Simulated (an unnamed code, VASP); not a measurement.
## Cross-check of MoS2 between VASP and the unnamed code

One calculation is typed for both programs; each brings its own data sets. How far apart do they land? Of the first pair: The structure shown is the start of the unnamed-code relaxation below; VASP solves that cell, so the two are compared at the walk's first step.

Program: the unnamed code. Level of theory: plane waves, with VASP 6.6.1 beside it; PBE. Results are calculated unless marked as measured.

### Step 1. Set-up

The cell holds 3 atoms: 1 Mo and 2 S. Its edges and angles: a = 3.118 Å, b = 3.118 Å, c = 29.929 Å, α = 90.0°, β = 90.0°, γ = 120.0°. Vacuum lies along c. The height across the vacuum is the one that the program set for its solve, not the one typed.

### Step 2. The unnamed code: relaxation, PBE

The unnamed code runs on its default PAW (the set named soft_2) files.

The two programs are compared at the cell with which this relaxation starts, whose forces are those of its first step.

Contents of input.yaml:

```yaml
crystal:
  lattice:
    - [3.11845161, 0.0, 0.0]
    - [-1.55922581, 2.70065831, 0.0]
    - [0.0, 0.0, 19.125]
  atoms:
    - { symbol: Mo, position: [0.0, 0.0, 0.5] }
    - { symbol: S, position: [0.33333333, 0.66666667, 0.41988193] }
    - { symbol: S, position: [0.33333333, 0.66666667, 0.58011807] }
  periodic: [true, true, false]
kpoints:
  mp_grid: { grid: [10, 10, 1] }
scf:
  occupations: { method: fermi_dirac, width: 0.05 }
hamiltonian:
  xc: pbe
  pseudopotentials: { kind: paw }
output:
  forces: true
  stress: true
relax:
  f_tol: 0.02
  max_steps: 50
  cell: {}
```

Started as:

```sh
dft run input.yaml --threads 4 --pin off --max-ram 8192MiB --backend cpu --events-out ev --progress --plain --runs-dir out
```

Numbers of over 12 decimals in the logs are rounded to 6 here.

The program printed:

```text
Warning: crystal.periodic: the lattice vector that does not repeat stood 0.000° off the slab's normal, 19.125 Å along it as the deck builds it. The run solves the slab on a vector along the normal, 29.929 Å long, with every atom where it was (on the deck's vector they left 16.06 Å outside them, and the widest stretch free of ions among them is 1.53 Å). A fractional position that the run reports is one of the run's ce [...]
crystal.periodic: the lattice vector that does not repeat stood 0.000° off the slab's normal, 19.125 Å along it as the deck builds it. The run solves the slab on a vector along the normal, 29.929 Å long, with every atom where it was (on the deck's vector they left 16.06 Å outside them, and the widest stretch free of ions among them is 1.53 Å). A fractional position that the run reports is one of the run's cell, which [...]
Engine: dft, aarch64-unknown-linux-gnu
Pseudopotentials: kind: paw
Pseudopotential: Mo, paw, valence charge 14, recommended cutoff 420 eV (normal), Mo.paw
Pseudopotential: S, paw, valence charge 6, recommended cutoff 420 eV (normal), S.paw
Functional definition: PBE
  parameter kappa = 0.804
  parameter beta = 0.066725
  exchange = pbe_x(kappa = kappa, mu = beta*pi^2/3)
  correlation = pbe_c(beta = beta)
Crystal: 3 atoms, lattice volume = 252.058 Å³
Basis set: ecut = 420 eV, 4901 PW (Γ), exchange–correlation on 48×48×432 points (8 copies of the dense FFT grid, shifted against one another)
Bands: 17, of which v1, the nominal top of the filled ones, is band 13 counted from 1 (12 counted from 0)
Symmetry: 12 space group operations
Space group: P-6m2 (ITA 187), of the structure as read, at distance tolerance 6.3e-5 Å
k-points: 14 of 100 (time reversal used)
Non-local potential: Mo, projectors of the file, l = 0: 3, l = 1: 2, l = 2: 2, l = 3: 1
Non-local potential: S, projectors of the file, l = 0: 2, l = 1: 2, l = 2: 2
PAW form: soft (Blöchl's): semilocal exchange-correlation on the pseudo side does not see the compensation charge
PAW one-centre angular grid: Mo, 590 points (default); XC on 64 Gauss nodes
PAW one-centre angular grid: S, 110 points (default); XC on 64 Gauss nodes
Initial density: superposition of atomic densities (neutral atoms: chi_scale 0, normalization atom), corrected by the library's trained network
Initial wavefunctions: pseudopotential atomic-orbital guess
Functional: x = pbe(κ = 0.804, μ = 0.219515), c = pbe(β = 0.066725)
SCF iter   1: F=—  HF=-6762.711859 eV  |F-HF|=—  |Δ(HF+E_count)|=         —  Δρ=2.78e-3  dr2=1.29e-2  ethr=1.77e-3  ⟨swp⟩=15.2  Hψ=2472  notcnv=0
preconditioner: auto → none  [insulator: Δε(μ)=1.961 eV  Ē_g=8.393 eV  σ=0.050 eV  W_gap=1.00  n_scr=16 (ndim 8)  ℏωp=9.9 eV  f_vac=0.766  D(μ)=0.00/eV (n_scr^D=0)  ε∞_Penn≈2.4]
[...]
Initial density: handed on by an earlier stage of this run
Initial wavefunctions: those handed on with the density
iter 1 solved again at ethr=1.50e-4 eV; its pass at ethr=3.10e-3 eV (dr2=3.90e-2 eV) is discarded
SCF iter   1: F=—  HF=-6762.821766 eV  |F-HF|=—  |Δ(HF+E_count)|=         —  Δρ=2.29e-3  dr2=4.05e-2  ethr=1.50e-4  ⟨swp⟩=2.3  Hψ=2189  notcnv=0
preconditioner: auto → none  [insulator: Δε(μ)=1.896 eV  Ē_g=8.032 eV  σ=0.050 eV  W_gap=1.00  n_scr=16 (ndim 8)  ℏωp=9.7 eV  f_vac=0.765  D(μ)=0.00/eV (n_scr^D=0)  ε∞_Penn≈2.5]
SCF iter   2: F=—  HF=-6762.841166 eV  |F-HF|=—  |Δ(HF+E_count)|=   1.94e-2  Δρ=4.63e-3  dr2=1.91e-1  ethr=1.50e-4  ⟨swp⟩=4.0  Hψ=617  notcnv=0  recentre
SCF iter   3: F=—  HF=-6762.815920 eV  |F-HF|=—  |Δ(HF+E_count)|=   2.52e-2  Δρ=1.03e-3  dr2=5.22e-3  ethr=1.50e-4  ⟨swp⟩=3.4  Hψ=582  notcnv=0
SCF iter   4: F=—  HF=-6762.815362 eV  |F-HF|=—  |Δ(HF+E_count)|=   5.58e-4  Δρ=3.45e-4  dr2=1.96e-4  ethr=2.01e-5  ⟨swp⟩=2.9  Hψ=472  notcnv=0
SCF iter   5: F=—  HF=-6762.815336 eV  |F-HF|=—  |Δ(HF+E_count)|=   2.57e-5  Δρ=1.50e-4  dr2=7.53e-5  ethr=7.55e-7  ⟨swp⟩=3.4  Hψ=553  notcnv=0
SCF iter   6: F=—  HF=-6762.815314 eV  |F-HF|=—  |Δ(HF+E_count)|=   2.15e-5  Δρ=4.05e-5  dr2=2.69e-6  ethr=2.90e-7  ⟨swp⟩=3.3  Hψ=463  notcnv=0
SCF iter   7: F=-6762.815315 eV  HF=-6762.815315 eV  |F-HF|=1.41e-8  |Δ(HF+E_count)|=   3.48e-7  Δρ=4.75e-6  dr2=4.00e-8  ethr=1.15e-9  ⟨swp⟩=5.9  Hψ=1493  notcnv=0
SCF 2 converged in 7 iterations: F = -6762.815315 eV  dr2 = 4.00e-8
relax step   2: F+E_penalty+E_count = -6762.81531476 eV  Δ(F+E_penalty+E_count) = -9.551e-2 eV  max|allowed force component| = 8.693e-2 eV/Å  Δτ_max = 0.0362 Å  P = -0.004 N/m  Ω = 262.356 Å³  energy of the carried Pulay correction = -2.542e-4 eV  fix = [c, alpha, beta]  reactions: c -0.000 N/m  (7 SCF iters, dr2 threshold 3.00e-7 eV, accepted)
[...]
relax step   3: F+E_penalty+E_count = -6762.81554566 eV  Δ(F+E_penalty+E_count) = -2.309e-4 eV  max|allowed force component| = 3.799e-2 eV/Å  Δτ_max = 0.0092 Å  P = -0.146 N/m  Ω = 263.578 Å³  energy of the carried Pulay correction = -2.837e-4 eV  fix = [c, alpha, beta]  reactions: c -0.000 N/m  (6 SCF iters, dr2 threshold 3.00e-7 eV, accepted)
[...]
relax step   4: F+E_penalty+E_count = -6762.81579988 eV  Δ(F+E_penalty+E_count) = -2.542e-4 eV  max|allowed force component| = 2.149e-3 eV/Å  Δτ_max = 0.0033 Å  P = +0.004 N/m  Ω = 262.879 Å³  energy of the carried Pulay correction = -2.668e-4 eV  fix = [c, alpha, beta]  reactions: c +0.000 N/m  (6 SCF iters, dr2 threshold 9.02e-8 eV, accepted)
[...]
relax step   5: F+E_penalty+E_count = -6762.81605554 eV  Δ(F+E_penalty+E_count) = -2.557e-4 eV  max|allowed force component| = 2.037e-3 eV/Å  Δτ_max = 0.0000 Å  P = +0.004 N/m  Ω = 262.879 Å³  fix = [c, alpha, beta]  reactions: c +0.000 N/m  stress off target by 3.62e-3 N/m on what of the cell is left free  SCF on the basis re-selected at this cell (its energy is not comparable with the rows above)  (6 SCF iters)
basis re-selected at this cell: Δ(F+E_penalty+E_count) = -2.557e-4 eV, ΔP = -0.000 N/m vs the last step (what re-selecting the basis moved, of the pressure what is left beyond the Pulay correction that the steps carried, after the strain that the cell walked since its last selection, with what the two solves' SCF thresholds leave and, on support functions, any second-order correction that the steps lacked; it is no m [...]
SCF converged after 6 iterations
Free energy (F): -6762.816056 eV
Harris-Foulkes:  -6762.816056 eV  (|F-HF|=6.31e-9)
Internal energy: -6762.816056 eV  (E = F + TS)
E sigma→0 (E₀):  -6762.816056 eV
Fermi energy:    -5.065411 eV
--- Per-component energies (eV) ---
  E_band       = -576.066785
  E_kinetic    = 654.902656
  E_local      = -43952.766339  (includes V_loc(G=0)·N_el)
  E_nonlocal   = 199.062051
  E_hartree    = 21540.175184
  E_xc         = -378.037414
  E_vxc        = -404.347240  (∫ρ·V_xc dr)
  E_paw        = -4401.471275  (= ΣΔE_a)
  E_vpaw       = -153.268649  (= ΣTr[D̂ρ^β])
  E_aug_tail   = 0.000043  (compensation charges beyond the density's cutoff)
  E_ewald      = 19575.319038
  E_smearing   = -0.000000  (= −TS)
  E_closure    = 0.000000  (closes the sum)
  Σ components = -6762.816056   (vs F -6762.816056, Δ=0.00e0)
--- Forces (eV/Å), atoms counted from 1 ---
  atom   1  Mo    -0.00000000     0.00000000    -0.00000000
  atom   2  S      0.00000000     0.00000000    -0.00203734
  atom   3  S      0.00000000     0.00000000     0.00203734
  max |Σ_I F_I| component: 1.14e-16 eV/Å
--- 2D stress c σ (N/m, compression-positive) ---
        0.003623      -0.000000      -0.000000
       -0.000000       0.003623       0.000000
       -0.000000       0.000000       0.000000
  P = ½ c Tr σ = 0.0036 N/m
--- Relaxed structure (4 steps of the walk, 4 accepted, 1 SCFs on fresh bases) ---
  F+E_penalty+E_count = -6762.81605554 eV   max|allowed force component| = 2.037e-3 eV/Å   (the final SCF, on the basis selected at the relaxed cell)
  cell:  # Å, volume = 262.8787 Å³
    - [3.184682, 2.9480604809676896e-9, 0]
    - [-1.592341, 2.758015, 0]
    - [0, 0, 29.929032]
  atoms:
    - { symbol: Mo, position: [3.7007434429898743e-17, 4.523130833406372e-17, 0.319506] }
    - { symbol: S, position: [0.333333, 0.666667, 0.267297] }
    - { symbol: S, position: [0.333333, 0.666667, 0.371715] }
```

It took 8.4 s on 4 threads of Arm Neoverse V1, shared host; peak memory 0.49 GiB.

### Step 3. VASP: single point, PBE, start cell, pair 1

The same cell, functional, mesh and smearing now go to VASP, with its own data sets.

Lines of VASP's logs that name or quote its potential files are left out.

Contents of INCAR:

```
SYSTEM = MoS2
PREC = Accurate
ENCUT = 400
EDIFF = 1E-06
NELM = 120
ISMEAR = -1
SIGMA = 0.05
LREAL = .FALSE.
ALGO = Normal
GGA = PE
NBANDS = 19
LASPH = .TRUE.
LORBIT = 11
LWAVE = .FALSE.
LCHARG = .FALSE.
ISIF = 2
LDIPOL = .TRUE.
IDIPOL = 3
DIPOL = 0.5 0.5 0.32
LVHAR = .TRUE.
GGA_COMPAT = .FALSE.
EFERMI = MIDGAP
NELMDL = -8
KPAR = 2
```

Contents of POSCAR:

```
MoS2
1.0
    3.1184520000      0.0000000000      0.0000000000
   -1.5592260000      2.7006580000      0.0000000000
    0.0000000000      0.0000000000     29.9290320000
Mo S
1 2
Direct
    0.0000000000      0.0000000000      0.3195058230
    0.3333333950      0.6666667901      0.2683094462
    0.3333333950      0.6666667901      0.3707021998
```

Contents of KPOINTS:

```
Automatic mesh
0
Gamma
10 10 1
0 0 0
```

Potentials, in the order of the species: Mo_sv and S (PBE family, release 64).

Started as:

```sh
mpirun -np 2 vasp_std
```

The program printed:

```text
[banner, memory and clock lines left out]
running    2 mpi-ranks, on    1 nodes
 distrk:  each k-point on    1 cores,    2 groups
 distr:  one band on    1 cores,    1 groups

 POSCAR found type information on POSCAR MoS
 POSCAR found :  2 types and       3 ions
 LDA part: xc-table for (Slater+PW92), standard interpolation
 POSCAR, INCAR and KPOINTS ok, starting setup
 FFT: planning ... GRIDC
 FFT: planning ... GRID_SOFT
 FFT: planning ... GRID
 WAVECAR not read
 entering main loop
       N       E                     dE             d eps       ncg     rms          rms(c)
DAV:   1     0.136757396588E+03    0.13676E+03   -0.11951E+04   756   0.846E+02
DAV:   2    -0.117954496104E+02   -0.14855E+03   -0.14416E+03   768   0.201E+02
DAV:   3    -0.230160642859E+02   -0.11221E+02   -0.11179E+02   757   0.528E+01
DAV:   4    -0.231473864117E+02   -0.13132E+00   -0.13106E+00   701   0.642E+00
DAV:   5    -0.231502662122E+02   -0.28798E-02   -0.28796E-02   724   0.892E-01
DAV:   6    -0.231503632020E+02   -0.96990E-04   -0.96989E-04   713   0.146E-01
DAV:   7    -0.231503677404E+02   -0.45384E-05   -0.45383E-05   722   0.281E-02
DAV:   8    -0.231503679852E+02   -0.24483E-06   -0.24489E-06   657   0.601E-03    0.270E+01
DAV:   9    -0.220721961640E+02    0.10782E+01   -0.94509E+00   563   0.196E+01    0.965E+00
DAV:  10    -0.219355660470E+02    0.13663E+00   -0.43466E+00   581   0.123E+01    0.639E+00
DAV:  11    -0.217583208764E+02    0.17725E+00   -0.98876E-01   604   0.624E+00    0.166E+00
DAV:  12    -0.217583462306E+02   -0.25354E-04   -0.34179E-02   639   0.114E+00    0.911E-01
DAV:  13    -0.217544235203E+02    0.39227E-02   -0.17797E-02   600   0.873E-01    0.114E-01
DAV:  14    -0.217540889202E+02    0.33460E-03   -0.69725E-04   675   0.184E-01    0.651E-02
[...]
DAV:  19    -0.217543521913E+02   -0.74820E-04   -0.58963E-06   602   0.131E-02    0.675E-03
DAV:  20    -0.217543964565E+02   -0.44265E-04   -0.27157E-06   539   0.778E-03    0.155E-03
DAV:  21    -0.217544231581E+02   -0.26702E-04   -0.96847E-07   559   0.301E-03    0.175E-03
DAV:  22    -0.217544362726E+02   -0.13114E-04   -0.52084E-07   514   0.189E-03    0.616E-04
DAV:  23    -0.217544420653E+02   -0.57928E-05   -0.13733E-07   469   0.119E-03    0.459E-04
DAV:  24    -0.217544473641E+02   -0.52988E-05   -0.18378E-07   494   0.102E-03    0.262E-04
DAV:  25    -0.217544484739E+02   -0.11098E-05   -0.99390E-09   383   0.448E-04    0.401E-04
DAV:  26    -0.217544492843E+02   -0.81036E-06   -0.17214E-08   384   0.504E-04
   1 F= -.21754449E+02 E0= -.21754449E+02  d E =-.399337E-09
```

Hardware: 2 MPI ranks of Intel Xeon Platinum 8488C (Sapphire Rapids), shared host.

(Part 1 of 2 ends here.)

[Lines on the potential files, build, host, timing and source positions are cut from VASP's logs without a mark.]

[Logs are printed without paths, hosts, clocks, repeated set-up lines and the standing remarks that a program may print on its own settings, such as how far it seeks lower states.]

[Hosts, paths, dates, database ids (printed as entryN), source tags and the programs' standing remarks are cut or masked in the printed files.]

[VASP runs that did not converge can be left out without a line of their own.]
